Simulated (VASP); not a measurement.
# Ir8Os7 (a cell with a defect) in VASP: further runs

The runs below take Ir8Os7 (a cell with a defect) through relaxation of the atoms, single point, with PBEsol.

All numbers are computed with VASP 6.6.1; they aren't measurements. Logs are shortened: lines on timing, memory, paths and dates and some standing lists are left out, and cuts for length are marked.

## 1. The cell of the first run

The cell holds a defect, 15 atoms: a = 5.487 Å, b = 5.487 Å, c = 8.722 Å, α = 90.00°, β = 90.00°, γ = 120.00°.

## 2. Relaxation of the atoms, PBEsol

Contents of INCAR:

```
SYSTEM = Ir8Os7
ALGO = Normal
EDIFF = 1E-7
EDIFFG = -0.03
ENCUT = 520
GGA = PS
GGA_COMPAT = .False.
IBRION = 2
ISIF = 2
ISMEAR = 0
LASPH = .True.
LCHARG = .False.
LREAL = .False.
LWAVE = .False.
NELM = 120
NELMIN = 4
NSW = 45
PREC = Accurate
SIGMA = 0.1
```

Contents of KPOINTS:

```
k-points
0
Gamma
  3 3 2
  0 0 0
```

Contents of POSCAR:

```
Ir8Os7
1.0
    5.4872462142      0.0000000000      0.0000000000
   -2.7436231071      4.7520946183      0.0000000000
    0.0000000000      0.0000000000      8.7217600000
Ir Os
8 7
Direct
    0.3333333333      0.1666666667      0.2500000000
    0.3333333333      0.1666666667      0.7500000000
    0.3333333333      0.6666666667      0.2500000000
    0.3333333333      0.6666666667      0.7500000000
    0.8333333333      0.1666666667      0.2500000000
    0.8333333333      0.1666666667      0.7500000000
    0.8333333333      0.6666666667      0.2500000000
    0.8333333333      0.6666666667      0.7500000000
    0.1666666667      0.3333333333      0.5000000000
    0.1666666667      0.8333333333      0.0000000000
    0.1666666667      0.8333333333      0.5000000000
    0.6666666667      0.3333333333      0.0000000000
    0.6666666667      0.3333333333      0.5000000000
    0.6666666667      0.8333333333      0.0000000000
    0.6666666667      0.8333333333      0.5000000000
```

Potentials or basis: VASP PAW PBE potentials, release 64 (Ir, Os).

Started as:

```console
cat potpaw_PBE.64/Ir/POTCAR potpaw_PBE.64/Os/POTCAR > POTCAR
mpirun -np 1 vasp_std > vasp.out
```

OUTCAR:

```text
SYSTEM = Ir8Os7
   EDIFF = 1E-7
   EDIFFG = -0.03
   ENCUT = 520
   GGA = PS
   IBRION = 2
   ISIF = 2
   ISMEAR = 0
   LASPH = .True.
   LREAL = .False.
   NELM = 120
   NELMIN = 4
   NSW = 45
   PREC = Accurate

 ion  position               nearest neighbor table
   1  0.333  0.167  0.250-   9 2.70  10 2.70  11 2.70  12 2.70  13 2.70   7 2.74   3 2.74   3 2.74
                             7 2.74   5 2.74   5 2.74
   2  0.333  0.167  0.750-   9 2.70  10 2.70  11 2.70  12 2.70  13 2.70   8 2.74   4 2.74   4 2.74
                             8 2.74   6 2.74   6 2.74
   3  0.333  0.667  0.250-  10 2.70  11 2.70   9 2.70  14 2.70  15 2.70   5 2.74   1 2.74   1 2.74
                             5 2.74   7 2.74   7 2.74
   4  0.333  0.667  0.750-  10 2.70  11 2.70   9 2.70  14 2.70  15 2.70   6 2.74   2 2.74   2 2.74
                             6 2.74   8 2.74   8 2.74
   5  0.833  0.167  0.250-  12 2.70  13 2.70  14 2.70  15 2.70   9 2.70   7 2.74   3 2.74   7 2.74
                             3 2.74   1 2.74   1 2.74
   6  0.833  0.167  0.750-  12 2.70  13 2.70  14 2.70  15 2.70   9 2.70   8 2.74   4 2.74   8 2.74
                             4 2.74   2 2.74   2 2.74
   7  0.833  0.667  0.250-  14 2.70  15 2.70  12 2.70  13 2.70  10 2.70  11 2.70   1 2.74   5 2.74
                             5 2.74   1 2.74   3 2.74   3 2.74
   8  0.833  0.667  0.750-  14 2.70  15 2.70  12 2.70  13 2.70  10 2.70  11 2.70   2 2.74   6 2.74
                             6 2.74   2 2.74   4 2.74   4 2.74
   9  0.167  0.333  0.500-   1 2.70   2 2.70   3 2.70   4 2.70   5 2.70   6 2.70  11 2.74  15 2.74
                            11 2.74  15 2.74  13 2.74  13 2.74
  10  0.167  0.833  0.000-   3 2.70   4 2.70   1 2.70   2 2.70   7 2.70   8 2.70  12 2.74  12 2.74
                            14 2.74  14 2.74
  11  0.167  0.833  0.500-   3 2.70   4 2.70   1 2.70   2 2.70   7 2.70   8 2.70   9 2.74  13 2.74
                             9 2.74  13 2.74  15 2.74  15 2.74
  12  0.667  0.333  0.000-   5 2.70   6 2.70   7 2.70   8 2.70   1 2.70   2 2.70  10 2.74  14 2.74
                            14 2.74  10 2.74
  13  0.667  0.333  0.500-   5 2.70   6 2.70   7 2.70   8 2.70   1 2.70   2 2.70  11 2.74  15 2.74
                            15 2.74  11 2.74   9 2.74   9 2.74
  14  0.667  0.833  0.000-   7 2.70   8 2.70   5 2.70   6 2.70   3 2.70   4 2.70  12 2.74  12 2.74
                            10 2.74  10 2.74
  15  0.667  0.833  0.500-   7 2.70   8 2.70   5 2.70   6 2.70   3 2.70   4 2.70   9 2.74  13 2.74
                            13 2.74   9 2.74  11 2.74  11 2.74

  LATTYP: Found a hexagonal cell.
 ALAT       =     5.4872462142
 C/A-ratio  =     1.5894602975

  Lattice vectors:

 A1 = (   5.4872462142,   0.0000000000,   0.0000000000)
 A2 = (  -2.7436231071,   4.7520946183,   0.0000000000)
 A3 = (   0.0000000000,   0.0000000000,   8.7217600000)

Analysis of symmetry for initial positions (statically):
=====================================================================
 Subroutine PRICEL returns:
 Original cell was already a primitive cell.

 Routine SETGRP: Setting up the symmetry group for a
 hexagonal supercell.

 Subroutine GETGRP returns: Found 12 space group operations
 (whereof  4 operations were pure point group operations)
 out of a pool of 24 trial point group operations.

The static configuration has the point symmetry C_2v.
 The point group associated with its full space group is D_3h.

Analysis of symmetry for dynamics (positions and initial velocities):
=====================================================================
 Subroutine PRICEL returns:
 Original cell was already a primitive cell.

 Routine SETGRP: Setting up the symmetry group for a
 hexagonal supercell.

 Subroutine GETGRP returns: Found 12 space group operations
 (whereof  4 operations were pure point group operations)
 out of a pool of 24 trial point group operations.

The dynamic configuration has the point symmetry C_2v.
 The point group associated with its full space group is D_3h.

 Subroutine INISYM returns: Found 12 space group operations
 (whereof  4 operations are pure point group operations),
 and found     1 'primitive' translations

----------------------------------------------------------------------------------------

                                     Primitive cell

  volume of cell :     227.4279

  direct lattice vectors                    reciprocal lattice vectors
     5.487246214  0.000000000  0.000000000     0.182240775  0.105216760  0.000000000
    -2.743623107  4.752094618  0.000000000     0.000000000  0.210433520  0.000000000
     0.000000000  0.000000000  8.721760000     0.000000000  0.000000000  0.114655758

  length of vectors
     5.487246214  5.487246214  8.721760000     0.210433520  0.210433520  0.114655758

  position of ions in fractional coordinates (direct lattice)
     0.333333333  0.166666667  0.250000000
     0.333333333  0.166666667  0.750000000
     0.333333333  0.666666667  0.250000000
     0.333333333  0.666666667  0.750000000
     0.833333333  0.166666667  0.250000000
     0.833333333  0.166666667  0.750000000
     0.833333333  0.666666667  0.250000000
     0.833333333  0.666666667  0.750000000
     0.166666667  0.333333333  0.500000000
     0.166666667  0.833333333  0.000000000
     0.166666667  0.833333333  0.500000000
     0.666666667  0.333333333  0.000000000
     0.666666667  0.333333333  0.500000000
     0.666666667  0.833333333  0.000000000
     0.666666667  0.833333333  0.500000000

  ion indices of the primitive-cell ions
   primitive index   ion index
                 1           1
                 2           2
                 3           3
                 4           4
                 5           5
                 6           6
                 7           7
                 8           8
                 9           9
                10          10
                11          11
                12          12
                13          13
                14          14
                15          15

----------------------------------------------------------------------------------------

 KPOINTS: k-points

Automatic generation of k-mesh.
 Grid dimensions read from file:
 generate k-points for:    3    3    2

 Generating k-lattice:

  Cartesian coordinates                     Fractional coordinates (reciprocal lattice)
     0.060746925  0.035072253  0.000000000     0.333333333  0.000000000  0.000000000
     0.000000000  0.070144507  0.000000000     0.000000000  0.333333333  0.000000000
     0.000000000  0.000000000  0.057327879     0.000000000  0.000000000  0.500000000

  Length of vectors
     0.070144507  0.070144507  0.057327879

  Shift w.r.t. Gamma in fractional coordinates (k-lattice)
     0.000000000  0.000000000  0.000000000

 Subroutine IBZKPT returns following result:
 ===========================================

 Found      6 irreducible k-points:

 Following reciprocal coordinates:
            Coordinates               Weight
  0.000000  0.000000  0.000000      1.000000
  0.333333  0.000000  0.000000      6.000000
  0.333333  0.333333  0.000000      2.000000
  0.000000  0.000000  0.500000      1.000000
  0.333333  0.000000  0.500000      6.000000
  0.333333  0.333333  0.500000      2.000000
   k-points           NKPTS =      6   k-points in BZ     NKDIM =      6   number of bands    NBANDS=     76
   number of dos      NEDOS =    301   number of ions     NIONS =     15
   total plane-waves  NPLWV = 123480
   dimension x,y,z NGX =    42 NGY =   42 NGZ =   70
   dimension x,y,z NGXF=    84 NGYF=   84 NGZF=  140
   ions per type =               8   7
   NGX,Y,Z   is equivalent  to a cutoff of  12.72, 12.72, 13.34 a.u.
   NGXF,Y,Z  is equivalent  to a cutoff of  25.45, 25.45, 26.69 a.u.
 SYSTEM =  Ir8Os7
   PREC   = accura    normal or accurate (medium, high low for compatibility)
   ISTART =      0    job   : 0-new  1-cont  2-samecut
   ICHARG =      2    charge: 1-file 2-atom 10-const
   ISPIN  =      1    spin polarized calculation?
   LNONCOLLINEAR =      F non collinear calculations
   LSORBIT =      F    spin-orbit coupling
   LASPH  =      T    aspherical Exc in radial PAW
   ENCUT  =  520.0 eV  38.22 Ry    6.18 a.u.  10.20 10.20 16.22*2*pi/ulx,y,z
   NELM   =    120;   NELMIN=  4; NELMDL= -5     # of ELM steps
   EDIFF  = 0.1E-06   stopping-criterion for ELM
   LREAL  =      F    real-space projection
   EDIFFG = -.3E-01   stopping-criterion for IOM
   NSW    =     45    number of steps for IOM
   IBRION =      2    ionic relax: 0-MD 1-quasi-New 2-CG
   NFREE  =      1    steps in history (QN), initial steepest desc. (CG)
   ISIF   =      2    stress and relaxation
   ISYM   =      2    0-nonsym 1-usesym 2-fastsym
   POTIM  = 0.5000    time-step for ionic-motion
   TEBEG  =    0.0;   TEEND  =   0.0 temperature during run
   PSTRESS=    0.0 pullay stress
   NELECT =     128.0000    total number of electrons
   NUPDOWN=      -1.0000    fix difference up-down
   EMIN   =  10.00;   EMAX   =-10.00  energy-range for DOS
   EFERMI =   0.00;   METHOD = LEGACY
   ISMEAR =     0;   SIGMA  =   0.10  broadening in eV -4-tet -1-fermi 0-gaus
   EFERMI_NEDOS =   21; number of points for ismear=-14 and -15
   IALGO  =     38    algorithm
   IMIX   =      4    mixing-type and parameters
     AMIX     =   0.40;   BMIX     =  1.00
     AMIX_MAG =   1.60;   BMIX_MAG =  1.00
  volume/ion in A,a.u.               =      15.16       102.32
  Fermi-wavevector in a.u.,A,eV,Ry     =   1.351648  2.554244 24.857195  1.826952
  Thomas-Fermi vector in A             =   2.479052
   LORBIT       =      0    0 simple, 1 ext, 2 COOP (PROOUT), +10 PAW based schemes
   GGA     = PS    functional components
   LHFCALC =     F    Hartree Fock is set to
   AEXX    =    0.0000 exact exchange contribution
   IVDW    =     0    specifies the selected vdW correction
   LEPSILON=     F    determine dielectric tensor
   LRPA    =     F    only Hartree local field effects (RPA)
 conjugate gradient relaxation of ions
 non-spin polarized calculation
 Gauss-broadening in eV      SIGMA  =   0.10
  energy-cutoff  :      520.00
  volume of cell :      227.43
 maximum number of plane-waves:      6132
 NGX is ok and might be reduce to    42
   NGX = 21   NGY = 21   NGZ = 33

--------------------------------------- Ionic step        1  -------------------------------------------

 number of electron     128.0000002 magnetization

 Free energy of the ion-electron system (eV)
  ---------------------------------------------------
  ext. energy  EPLUGINS =         0.00000000
  ---------------------------------------------------
  free energy    TOTEN  =      -160.62008813 eV

  energy without entropy =     -160.52755979  energy(sigma->0) =     -160.57382396

------------------------ aborting loop because EDIFF is reached ----------------------------------------

  FORCE on cell =-STRESS in cart. coord.  units (eV):
  Direction    XX          YY          ZZ          XY          YZ          ZX
  --------------------------------------------------------------------------------------
  -------------------------------------------------------------------------------------
  Total      -13.5467394    -13.5467394    -23.4749723      0.0000000     -0.0000000     -0.0000000
  in kB      -95.4336866    -95.4336866   -165.3758207      0.0000000     -0.0000000     -0.0000000
  external PRESSURE =    -118.7477313 kB  Pullay stress =       0.0000000 kB
[... 181 lines left out ...]
  energy  without entropy=     -160.6031393678  energy(sigma->0) =     -160.64839497

--------------------------------------- Ionic step        5  -------------------------------------------

 number of electron     128.0000005 magnetization

 Free energy of the ion-electron system (eV)
  ---------------------------------------------------
  ext. energy  EPLUGINS =         0.00000000
  ---------------------------------------------------
  free energy    TOTEN  =      -160.69372896 eV

  energy without entropy =     -160.60314045  energy(sigma->0) =     -160.64843470

 E-fermi :   8.6753     XC(G=0): -13.6096

 val. band max:        8.6747992803   @ k =   0.3333   0.0000   0.5000
 cond. band min:       8.7066846040   @ k =   0.3333   0.0000   0.5000
 fundamental gap:      0.0318853237
 Fermi energy:         8.6753331032

 k-point     1 :       0.0000    0.0000    0.0000
  band No.  band energies     occupation
      1      -1.9727      2.00000
      2       0.1236      2.00000
      3       0.4437      2.00000
      4       1.0771      2.00000
      5       1.2287      2.00000
      6       1.2832      2.00000
[... 505 lines left out ...]
  FREE ENERGIE OF THE ION-ELECTRON SYSTEM (eV)
  ---------------------------------------------------
  free  energy   TOTEN  =      -160.6937289599 eV

  energy  without entropy=     -160.6031404469  energy(sigma->0) =     -160.64843470

 reached required accuracy - stopping structural energy minimisation
```

Wall time 14 min (1 thread of Intel Xeon Platinum 8259CL at 2.50GHz (Skylake/Cascade Lake), shared host); peak memory 0.4 GiB.

Results:

| Quantity | Value |
| --- | --- |
| Free energy | -160.6937 eV |
| Energy gained by relaxing | 4.9 meV/atom |
| Ionic steps | 5 |
| Pressure after relaxing | -12.4 GPa |
| Largest force after relaxing | 0.025 eV/Å |
| Band gap on the k mesh | zero (bands 64 and 65 overlap by 0.75 eV) |

Forces in eV/Å, atoms in the order of the input:
```
Ir  -0.020  0.012 -0.004
Ir  -0.020  0.012  0.004
Ir   0.000 -0.024 -0.004
Ir   0.000 -0.024  0.004
Ir   0.020  0.012 -0.004
Ir   0.020  0.012  0.004
Ir   0.000  0.000  0.021
Ir   0.000  0.000 -0.021
Os   0.000  0.000  0.000
Os   0.022  0.013  0.000
Os   0.002  0.001  0.000
Os   0.000 -0.025  0.000
Os   0.000 -0.002  0.000
Os  -0.022  0.013  0.000
Os  -0.002  0.001  0.000
```

Stress tensor (GPa, compression positive):
```
-10.09   0.00   0.00
  0.00 -10.09   0.00
  0.00   0.00 -16.89
```

Step by step:
```
step  energy change (eV)  largest force (eV/Å)  pressure (GPa)
   1              0.0000                0.7808          -11.87
   2             -0.0665                0.1703          -12.21
   3             -0.0668                0.1755          -12.21
   4             -0.0736                0.0373          -12.34
   5             -0.0736                0.0254          -12.36
```

Final structure:
```
Ir Os
1.0
     5.48725    0.00000    0.00000
    -2.74362    4.75209    0.00000
     0.00000    0.00000    8.72176
Ir Os
8 7
Cartesian
  1.3593 0.7993 2.1592
  1.3593 0.7993 6.5625
  0.0000 3.1536 2.1592
  0.0000 3.1536 6.5625
  4.1280 0.7993 2.1592
  4.1280 0.7993 6.5625
  2.7436 3.1681 2.1333
  2.7436 3.1681 6.5884
  0.0000 1.5840 4.3609
  -1.3831 3.9536 0.0000
  -1.3757 3.9579 4.3609
  2.7436 1.5970 0.0000
  2.7436 1.5885 4.3609
  1.3831 3.9536 0.0000
  1.3757 3.9579 4.3609
```

Levels at points of the mesh, in eV from the Fermi level:
```csv
k point,band 60,band 61,band 62,band 63,band 64,band 65,band 66,band 67,band 68,band 69
"(0.00, 0.00, 0.00)",0.15,0.15,0.26,0.56,0.56,0.88,0.88,1.06,1.06,1.12
"(0.00, 0.00, 0.50)",0.27,0.27,0.48,0.62,0.62,0.73,0.90,0.90,1.07,1.07
```

Caveat: the k points lie up to 0.44 Å⁻¹ apart, too coarse for converged energies and pressures of a metal; the PAW data sets were made with another functional, which shifts forces and pressure a little; spin-orbit coupling is left out, which moves the levels of the heavy elements.

## 3. Single point, PBEsol

Contents of INCAR:

```
PREC = Accurate ; ENCUT = 520
EDIFF = 1E-6 ; ISMEAR = 0
SIGMA = 0.1 ; LREAL = False
LASPH = True ; NELM = 120
ALGO = Normal ; ISIF = 2
LWAVE = False ; LCHARG = False
GGA = PS ; NBANDS = 77
GGA_COMPAT = False
```

Contents of KPOINTS:

```
Automatic mesh
0
Gamma
  3 3 2
```

Contents of POSCAR:

```
Ir8Os7
1.0
    5.4872462142      0.0000000000      0.0000000000
   -2.7436231071      4.7520946183      0.0000000000
    0.0000000000      0.0000000000      8.7217600000
Ir Os
8 7
Direct
    0.3318219114      0.1681780886      0.2477848211
    0.3318219114      0.1681780886      0.7522151789
    0.3318219114      0.6636438228      0.2477848211
    0.3318219114      0.6636438228      0.7522151789
    0.8363561772      0.1681780886      0.2477848211
    0.8363561772      0.1681780886      0.7522151789
    0.8333333333      0.6666666667      0.2448334097
    0.8333333333      0.6666666667      0.7551665903
    0.1666666667      0.3333333333      0.5000000000
    0.1641500742      0.8320750371      0.0000000000
    0.1657471281      0.8328735641      0.5000000000
    0.6679249629      0.3358499258      0.0000000000
    0.6671264359      0.3342528719      0.5000000000
    0.6679249629      0.8320750371      0.0000000000
    0.6671264359      0.8328735641      0.5000000000
```

Potentials or basis: VASP PAW PBE potentials, release 64 (Ir, Os).

Started as:

```console
cat potpaw_PBE.64/Ir/POTCAR potpaw_PBE.64/Os/POTCAR > POTCAR
mpirun -np 1 vasp_std > vasp.out
```

Run time: 4.4 min. Hardware: 1 thread of Intel Xeon Platinum 8488C (Sapphire Rapids), shared host; peak memory 0.39 GiB.

Results (log left out):

| Item | Value |
| --- | --- |
| Free energy | -160.6936 eV |
| Pressure | -12.3 GPa |
| Largest force | 0.034 eV/Å |
| Band gap on the k mesh | zero (bands 64 and 65 overlap by 0.75 eV) |

Forces on the atoms (eV/Å):
```
Ir  -0.018  0.010 -0.027
Ir  -0.018  0.010  0.027
Ir   0.000 -0.021 -0.027
Ir   0.000 -0.021  0.027
Ir   0.018  0.010 -0.027
Ir   0.018  0.010  0.027
Ir   0.000  0.000 -0.022
Ir   0.000  0.000  0.022
Os   0.000  0.000  0.000
Os   0.002  0.001  0.000
Os  -0.001 -0.001  0.000
Os   0.000 -0.002  0.000
Os   0.000  0.001  0.000
Os  -0.002  0.001  0.000
Os   0.001 -0.001  0.000
```

Stress tensor (GPa, compression positive):
```
-10.07   0.00   0.00
  0.00 -10.07   0.00
  0.00   0.00 -16.88
```

Levels at points of the mesh, in eV from the Fermi level:
```csv
k point,band 62,band 63,band 64,band 65,band 66,band 67
"(0.00, 0.00, 0.00)",0.25,0.56,0.56,0.88,0.88,1.05
"(0.00, 0.00, 0.50)",0.48,0.62,0.62,0.73,0.89,0.89
```

Caveat: the k points lie up to 0.44 Å⁻¹ apart, too coarse for converged energies and pressures of a metal; the PAW data sets were made with another functional, which shifts forces and pressure a little; spin-orbit coupling is left out, which moves the levels of the heavy elements.
